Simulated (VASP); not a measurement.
Input of a VASP 6.6.1 run:

The input INCAR:

```
  PREC = Accurate
  ENCUT = 500
  EDIFF = 1E-6
  ISMEAR = 0
  SIGMA = 0.02
  LREAL = False
  LASPH = True
  NELM = 120
  ALGO = Normal
  ISIF = 2
  LWAVE = False
  LCHARG = False
  NBANDS = 16
  GGA_COMPAT = False
```

Contents of KPOINTS:

```
Automatic mesh
0
Gamma
  8 8 8
```

Contents of POSCAR:

```
ZnSe
1.0
    0.0000000000      2.7836096652      2.7836096652
    2.7836096652      0.0000000000      2.7836096652
    2.7836096652      2.7836096652      0.0000000000
Zn Se
1 1
Direct
    0.0000000000      0.0000000000      0.0000000000
    0.7500000000      0.7500000000      0.7500000000
```

Potentials or basis: VASP PAW LDA potentials, release 64 (Zn, Se).

The run is started by

```sh
$ cat potpaw_LDA.64/Zn/POTCAR potpaw_LDA.64/Se/POTCAR > POTCAR
$ mpirun -np 1 vasp_std > vasp.out
```

Predict the pressure.

0.4 GPa.

What does it give for the band gap on the k mesh?

1.29 eV.

**Measured values to compare with.**

From “Alloy Disordering Effects on the Thermal Conductivity and Energy Gap Temperature Dependence of Cd1−xZnxSe Ternary Crystals Grown by the Bridgman Method”, 2023, pmc:10253836, for a bulk crystal of ZnSe at 300 K: band gap 2.695 ± 0.003 eV (an exciton energy, a little under the gap).

Against the measured gap of ZnSe, 2.695 eV (an exciton energy, a little under the gap; 300 K; “Alloy Disordering Effects on the Thermal Conductivity and Energy Gap Temperature Dependence of Cd1−xZnxSe Ternary Crystals Grown by the Bridgman Method”, 2023, pmc:10253836), the calculated 1.29 eV is off by -1.40 eV. So large a miss can be the level of theory's own, or it may mean another phase, state or a wrong row. Spin-orbit coupling on Se is left out. The value is that of LDA, without temperature or zero-point motion. Semilocal functionals fall short of measured gaps as a rule.

Timing: the LDA single point behind this (2 atoms in its input) took 14 s (wall time) on one MPI rank of Intel Xeon 8481C. The host was shared with other jobs, which can slow a run.
